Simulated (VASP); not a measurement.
# BaTaO3 (P4/mmm) in VASP: further runs

BaTaO3 is run at these levels: PBEsol+D3(BJ); tasks: single point.

All numbers are computed with VASP 6.6.1; they aren't measurements. Logs are shortened: lines on timing, memory, paths and dates and some standing lists are left out, and cuts for length are marked.

### Step 1. The cell of the first run

Symmetry: P4/mmm, No. 123, tetragonal system. The conventional cell has a = 4.131 Å, b = 4.131 Å, c = 4.103 Å, α = 90.00°, β = 90.00°, γ = 90.00°. Within 3.8 Å of Ba (site symmetry 4/mmm) lie 12 O at 2.91 to 2.92 Å and 8 Ta at 3.57 Å. Within 2.7 Å of Ta (site symmetry 4/mmm) lie 6 O at 2.05 to 2.07 Å. O (site symmetry mmm) has 2 Ta at 2.07 Å within 2.7 Å. O (site symmetry 4/mmm) has 2 Ta at 2.05 Å within 2.7 Å.

### Step 2. Single point, PBEsol+D3(BJ)

INCAR

```
SYSTEM = BaTaO3
PREC = Accurate ; ENCUT = 600
EDIFF = 1E-6 ; ISMEAR = -1
SIGMA = 0.2 ; LREAL = .FALSE.
LASPH = .TRUE. ; NELM = 120
ALGO = Normal ; ISIF = 2
LWAVE = .FALSE. ; LCHARG = .FALSE.
GGA = PS ; IVDW = 12
NBANDS = 28 ; GGA_COMPAT = .FALSE.
```

KPOINTS

```
regular mesh
0
G
  6 6 6
  0 0 0
```

POSCAR

```
BaTaO3
1.0
    4.1308460000      0.0000000000      0.0000000000
    0.0000000000      4.1308460000      0.0000000000
    0.0000000000      0.0000000000      4.1033070267
Ba Ta O
1 1 3
Direct
    0.0000000000      0.0000000000      0.0000000000
    0.5000000000      0.5000000000      0.5000000000
    0.0000000000      0.5000000000      0.5000000000
    0.5000000000      0.0000000000      0.5000000000
    0.5000000000      0.5000000000      0.0000000000
```

Potentials or basis: VASP PAW PBE potentials, release 64 (Ba_sv, Ta_pv, O).

Launch:

```
cat potpaw_PBE.64/Ba_sv/POTCAR potpaw_PBE.64/Ta_pv/POTCAR potpaw_PBE.64/O/POTCAR > POTCAR
mpirun -np 1 vasp_std > vasp.out
```

OUTCAR:

```text
SYSTEM = BaTaO3
   PREC = Accurate
   ENCUT = 600
   EDIFF = 1E-6
   ISMEAR = -1
   LREAL = .FALSE.
   LASPH = .TRUE.
   NELM = 120
   ISIF = 2
   GGA = PS
   IVDW = 12
 IVDW          = 12

 ion  position               nearest neighbor table
   1  0.000  0.000  0.000-   3 2.91   4 2.91   3 2.91   4 2.91   3 2.91   3 2.91   4 2.91   4 2.91
                             5 2.92   5 2.92   5 2.92   5 2.92   2 3.57   2 3.57   2 3.57   2 3.57
   2  0.500  0.500  0.500-   5 2.05   5 2.05   3 2.07   4 2.07   4 2.07   3 2.07   1 3.57   1 3.57
                             1 3.57   1 3.57   1 3.57   1 3.57   1 3.57   1 3.57
   3  0.000  0.500  0.500-   2 2.07   2 2.07   1 2.91   1 2.91   1 2.91   1 2.91
   4  0.500  0.000  0.500-   2 2.07   2 2.07   1 2.91   1 2.91   1 2.91   1 2.91
   5  0.500  0.500  0.000-   2 2.05   2 2.05   1 2.92   1 2.92   1 2.92   1 2.92

  LATTYP: Found a simple tetragonal cell.
 ALAT       =     4.1308460000
 C/A-ratio  =     0.9933333333

  Lattice vectors:

 A1 = (   4.1308460000,   0.0000000000,   0.0000000000)
 A2 = (   0.0000000000,   4.1308460000,   0.0000000000)
 A3 = (   0.0000000000,   0.0000000000,   4.1033070267)

Analysis of symmetry for initial positions (statically):
=====================================================================
 Subroutine PRICEL returns:
 Original cell was already a primitive cell.

 Routine SETGRP: Setting up the symmetry group for a
 simple tetragonal supercell.

 Subroutine GETGRP returns: Found 16 space group operations
 (whereof 16 operations were pure point group operations)
 out of a pool of 16 trial point group operations.

The static configuration has the point symmetry D_4h.

Analysis of symmetry for dynamics (positions and initial velocities):
=====================================================================
 Subroutine PRICEL returns:
 Original cell was already a primitive cell.

 Routine SETGRP: Setting up the symmetry group for a
 simple tetragonal supercell.

 Subroutine GETGRP returns: Found 16 space group operations
 (whereof 16 operations were pure point group operations)
 out of a pool of 16 trial point group operations.

The dynamic configuration has the point symmetry D_4h.

 Subroutine INISYM returns: Found 16 space group operations
 (whereof 16 operations are pure point group operations),
 and found     1 'primitive' translations
[... 98 lines left out ...]
   LASPH  =      T    aspherical Exc in radial PAW
   ENCUT  =  600.0 eV  44.10 Ry    6.64 a.u.   8.25  8.25  8.20*2*pi/ulx,y,z
   NELM   =    120;   NELMIN=  2; NELMDL= -5     # of ELM steps
   EDIFF  = 0.1E-05   stopping-criterion for ELM
   LREAL  =      F    real-space projection
   EDIFFG = 0.1E-04   stopping-criterion for IOM
   NSW    =      0    number of steps for IOM
   IBRION =     -1    ionic relax: 0-MD 1-quasi-New 2-CG
   NFREE  =      0    steps in history (QN), initial steepest desc. (CG)
   ISIF   =      2    stress and relaxation
   ISYM   =      2    0-nonsym 1-usesym 2-fastsym
   POTIM  = 0.5000    time-step for ionic-motion
   TEBEG  =    0.0;   TEEND  =   0.0 temperature during run
   PSTRESS=    0.0 pullay stress
   NELECT =      39.0000    total number of electrons
   NUPDOWN=      -1.0000    fix difference up-down
   EMIN   =  10.00;   EMAX   =-10.00  energy-range for DOS
   EFERMI =   0.00;   METHOD = LEGACY
   ISMEAR =    -1;   SIGMA  =   0.20  broadening in eV -4-tet -1-fermi 0-gaus
   EFERMI_NEDOS =   21; number of points for ismear=-14 and -15
   IALGO  =     38    algorithm
   IMIX   =      4    mixing-type and parameters
     AMIX     =   0.40;   BMIX     =  1.00
     AMIX_MAG =   1.60;   BMIX_MAG =  1.00
  volume/ion in A,a.u.               =      14.00        94.50
  Fermi-wavevector in a.u.,A,eV,Ry     =   1.346973  2.545411 24.685559  1.814337
  Thomas-Fermi vector in A             =   2.474762
   LORBIT       =      0    0 simple, 1 ext, 2 COOP (PROOUT), +10 PAW based schemes
   GGA     = PS    functional components
   LHFCALC =     F    Hartree Fock is set to
   AEXX    =    0.0000 exact exchange contribution
   IVDW    =    12    specifies the selected vdW correction
   LEPSILON=     F    determine dielectric tensor
   LRPA    =     F    only Hartree local field effects (RPA)
 non-spin polarized calculation
  energy-cutoff  :      600.00
  volume of cell :       70.02
 maximum number of plane-waves:      2360
 NGX is ok and might be reduce to    36
   NGX = 17   NGY = 17   NGZ = 17

 number of electron      38.9999985 magnetization

 Free energy of the ion-electron system (eV)
  ---------------------------------------------------
  ext. energy  EPLUGINS =         0.00000000
  ---------------------------------------------------
  free energy    TOTEN  =       -45.11520201 eV

  energy without entropy =      -44.95572080  energy(sigma->0) =      -45.03546141

 E-fermi :   6.1077     XC(G=0): -11.3750

 val. band max:        6.0845418450   @ k =   0.1667   0.1667   0.1667
 cond. band min:       6.1082564388   @ k =   0.1667   0.1667   0.1667
 fundamental gap:      0.0237145939
 Fermi energy:         6.1077493720

 k-point     1 :       0.0000    0.0000    0.0000
  band No.  band energies     occupation
      1     -30.3108      2.00000
      2     -30.3020      2.00000
      3     -30.3020      2.00000
      4     -22.4932      2.00000
      5     -14.5391      2.00000
      6     -13.9604      2.00000
[... 733 lines left out ...]
     27      11.5035      0.00000
     28      11.6783      0.00000

 [... further k-points ...]

------------------------ aborting loop because EDIFF is reached ----------------------------------------

 Edisp (eV)   -1.32162

 E8    (eV) :    -0.9365

  FORCE on cell =-STRESS in cart. coord.  units (eV):
  Direction    XX          YY          ZZ          XY          YZ          ZX
  --------------------------------------------------------------------------------------
  -------------------------------------------------------------------------------------
  Total      -3.84021    -3.84021    -3.10842     0.00000    -0.00000     0.00000
  in kB     -87.87271   -87.87271   -71.12756     0.00000    -0.00000     0.00000
  external pressure =      -82.29 kB  Pullay stress =        0.00 kB

 VOLUME and BASIS-vectors are now :
 -----------------------------------------------------------------------------
  energy-cutoff  :      600.00
  volume of cell :       70.02
      direct lattice vectors                 reciprocal lattice vectors
     4.130846000  0.000000000  0.000000000     0.242081162  0.000000000  0.000000000
     0.000000000  4.130846000  0.000000000     0.000000000  0.242081162  0.000000000
     0.000000000  0.000000000  4.103307027     0.000000000  0.000000000  0.243705868

 POSITION                                       TOTAL-FORCE (eV/Angst)
 -----------------------------------------------------------------------------------
      0.00000      0.00000      0.00000         0.000000      0.000000      0.000000
      2.06542      2.06542      2.05165         0.000000      0.000000      0.000000
      0.00000      2.06542      2.05165         0.000000      0.000000      0.000000
      2.06542      0.00000      2.05165         0.000000      0.000000      0.000000
      2.06542      2.06542      0.00000         0.000000      0.000000      0.000000
 -----------------------------------------------------------------------------------
    total drift:                                0.000000      0.000000      0.000000

  FREE ENERGIE OF THE ION-ELECTRON SYSTEM (eV)
  ---------------------------------------------------
  free  energy   TOTEN  =       -46.4368246762 eV

  energy  without entropy=      -46.2773434653  energy(sigma->0) =      -46.35708407
```

Run time: 71 s. Hardware: 1 thread of Intel Xeon Platinum 8259CL at 2.50GHz (Skylake/Cascade Lake), shared host; peak memory 0.27 GiB.

Results:

| Item | Value |
| --- | --- |
| Free energy | -46.4368 eV |
| Pressure | -8.2 GPa |
| Band gap on the k mesh | zero (an odd number of electrons rules out a gap without spin polarisation) |
| Dispersion energy per atom | -0.264 eV |

Caveat: the cell stands under tension; the PAW data sets were made with another functional, which shifts forces and pressure a little; spin-orbit coupling is left out, which moves the levels of the heavy elements; an odd number of electrons without spin polarisation forces a metal; a magnetic or distorted state may lie lower.

### Step 3. Single point, PBEsol+D3(BJ)

This run uses another cell than the first one, of 14.05 Å³/atom.

INCAR

```
SYSTEM = BaTaO3
PREC = Accurate ; ENCUT = 600
EDIFF = 1E-6 ; ISMEAR = -1
SIGMA = 0.2 ; LREAL = .False.
LASPH = .True. ; NELM = 120
ALGO = Normal ; ISIF = 2
LWAVE = .False. ; LCHARG = .False.
GGA = PS ; IVDW = 12
NBANDS = 28 ; GGA_COMPAT = .False.
```

KPOINTS

```
Automatic mesh
0
Gamma
  6 6 6
  0 0 0
```

Edit POSCAR of step 2 so:

```diff
@@ -4,3 +4,3 @@
     0.0000000000      4.1308460000      0.0000000000
-    0.0000000000      0.0000000000      4.1033070267
+    0.0000000000      0.0000000000      4.1170765133
 Ba Ta O
```

Potentials or basis: VASP PAW PBE potentials, release 64 (Ba_sv, Ta_pv, O).

Launch:

```
cat potpaw_PBE.64/Ba_sv/POTCAR potpaw_PBE.64/Ta_pv/POTCAR potpaw_PBE.64/O/POTCAR > POTCAR
mpirun -np 1 vasp_std > vasp.out
```

Wall time 69 s (1 thread of Intel Xeon Platinum 8259CL at 2.50GHz (Skylake/Cascade Lake), shared host); peak memory 0.27 GiB.

Results (log left out):

```yaml
Free_energy: -46.4260 eV
Pressure: -8.8 GPa
Band_gap_on_the_k_mesh: zero (an odd number of electrons rules out a gap without spin polarisation)
Dispersion_energy_per_atom: -0.263 eV
```

Stress tensor (GPa, compression positive):
```
-9.05  0.00  0.00
 0.00 -9.05  0.00
 0.00  0.00 -8.23
```

Levels at points of the mesh, in eV from the Fermi level:
| k point | band 15 | band 16 | band 17 | band 18 | band 19 | band 20 | band 21 | band 22 | band 23 | band 24 |
| --- | --- | --- | --- | --- | --- | --- | --- | --- | --- | --- |
| (0.00, 0.00, 0.00) | -4.85 | -4.84 | -4.10 | -4.10 | -4.10 | -1.19 | -1.17 | -1.17 | 1.07 | 1.09 |
| (0.50, 0.00, 0.00) | -5.72 | -5.72 | -5.57 | -4.52 | -4.52 | -0.81 | 1.51 | 1.51 | 2.93 | 3.27 |
| (0.50, 0.50, 0.00) | -6.47 | -5.21 | -4.75 | -4.75 | -3.91 | 1.52 | 1.52 | 2.43 | 2.89 | 4.16 |
| (0.00, 0.00, 0.50) | -5.76 | -5.71 | -5.57 | -4.52 | -4.52 | -0.81 | 1.55 | 1.55 | 2.98 | 3.26 |
| (0.50, 0.00, 0.50) | -6.48 | -5.21 | -4.73 | -4.73 | -3.90 | 1.52 | 1.56 | 2.46 | 2.85 | 4.19 |
| (0.50, 0.50, 0.50) | -6.47 | -6.44 | -3.83 | -3.82 | -3.82 | 2.44 | 2.46 | 2.46 | 2.86 | 2.89 |

Caveat: the cell stands under tension; the PAW data sets were made with another functional, which shifts forces and pressure a little; spin-orbit coupling is left out, which moves the levels of the heavy elements; an odd number of electrons without spin polarisation forces a metal; a magnetic or distorted state may lie lower.

### Step 4. Single point, PBEsol+D3(BJ)

This run uses another cell than the first one, of 14.14 Å³/atom.

INCAR

```
PREC = Accurate
ENCUT = 600
EDIFF = 1E-6
ISMEAR = -1
SIGMA = 0.2
LREAL = F
LASPH = T
NELM = 120
ALGO = Normal
ISIF = 2
LWAVE = F
LCHARG = T
GGA = PS
IVDW = 12
LELF = T
LVHAR = T
NBANDS = 28
GGA_COMPAT = F
```

KPOINTS

```
regular mesh
0
Gamma
  6 6 6
```

Edit POSCAR of step 3 so:

```diff
@@ -4,3 +4,3 @@
     0.0000000000      4.1308460000      0.0000000000
-    0.0000000000      0.0000000000      4.1170765133
+    0.0000000000      0.0000000000      4.1446154867
 Ba Ta O
```

Launch:

```
cat potpaw_PBE.64/Ba_sv/POTCAR potpaw_PBE.64/Ta_pv/POTCAR potpaw_PBE.64/O/POTCAR > POTCAR
mpirun -np 1 vasp_std > vasp.out
```

Wall time 74 s (1 thread of Intel Xeon Platinum 8259CL at 2.50GHz (Skylake/Cascade Lake), shared host); peak memory 0.27 GiB.

The run converged. Its results:

```yaml
Free_energy: -46.3995 eV
Pressure: -9.8 GPa
Band_gap_on_the_k_mesh: zero (an odd number of electrons rules out a gap without spin polarisation)
Dispersion_energy_per_atom: -0.262 eV
```

Stress tensor (GPa, compression positive):
```
 -9.58   0.00   0.00
  0.00  -9.58   0.00
  0.00   0.00 -10.36
```

Levels at points of the mesh, in eV from the Fermi level:
| k point | band 16 | band 17 | band 18 | band 19 | band 20 | band 21 | band 22 | band 23 |
| --- | --- | --- | --- | --- | --- | --- | --- | --- |
| (0.00, 0.00, 0.00) | -4.81 | -4.09 | -4.08 | -4.08 | -1.17 | -1.17 | -1.16 | 1.08 |
| (0.50, 0.00, 0.00) | -5.68 | -5.53 | -4.50 | -4.50 | -0.80 | 1.52 | 1.52 | 2.96 |
| (0.50, 0.50, 0.00) | -5.20 | -4.70 | -4.70 | -3.88 | 1.53 | 1.53 | 2.45 | 2.81 |
| (0.00, 0.00, 0.50) | -5.67 | -5.53 | -4.50 | -4.50 | -0.80 | 1.48 | 1.48 | 2.92 |
| (0.50, 0.00, 0.50) | -5.20 | -4.72 | -4.72 | -3.88 | 1.49 | 1.53 | 2.42 | 2.85 |
| (0.50, 0.50, 0.50) | -6.43 | -3.80 | -3.80 | -3.80 | 2.44 | 2.44 | 2.46 | 2.84 |

Caveat: the cell stands under tension; the PAW data sets were made with another functional, which shifts forces and pressure a little; spin-orbit coupling is left out, which moves the levels of the heavy elements; an odd number of electrons without spin polarisation forces a metal; a magnetic or distorted state may lie lower.

### Step 5. The runs side by side

| cell | gap on the mesh (eV) | pressure (GPa) |
| --- | --- | --- |
| a = 4.131, b = 4.131, c = 4.103 Å, 5 atoms | none | -8.2 |
| a = 4.131, b = 4.131, c = 4.117 Å, 5 atoms | none | -8.8 |
| a = 4.131, b = 4.131, c = 4.145 Å, 5 atoms | none | -9.8 |

Alike in all rows: task single point; level PBEsol+D3(BJ); potentials or basis VASP PAW PBE potentials, release 64 (Ba_sv, Ta_pv, O); no spin polarisation; k mesh 6 × 6 × 6; cutoff (eV) 600; smearing fermi-dirac 0.2 eV.

Caveats: the cell stands under tension; the PAW data sets were made with another functional, which shifts forces and pressure a little; spin-orbit coupling is left out, which moves the levels of the heavy elements; an odd number of electrons without spin polarisation forces a metal; a magnetic or distorted state may lie lower.

Total energies depend on the potentials used, so only differences within one code and one set of settings carry meaning.

The gap in the log of VASP goes by the Fermi energy; the results here count the filled bands.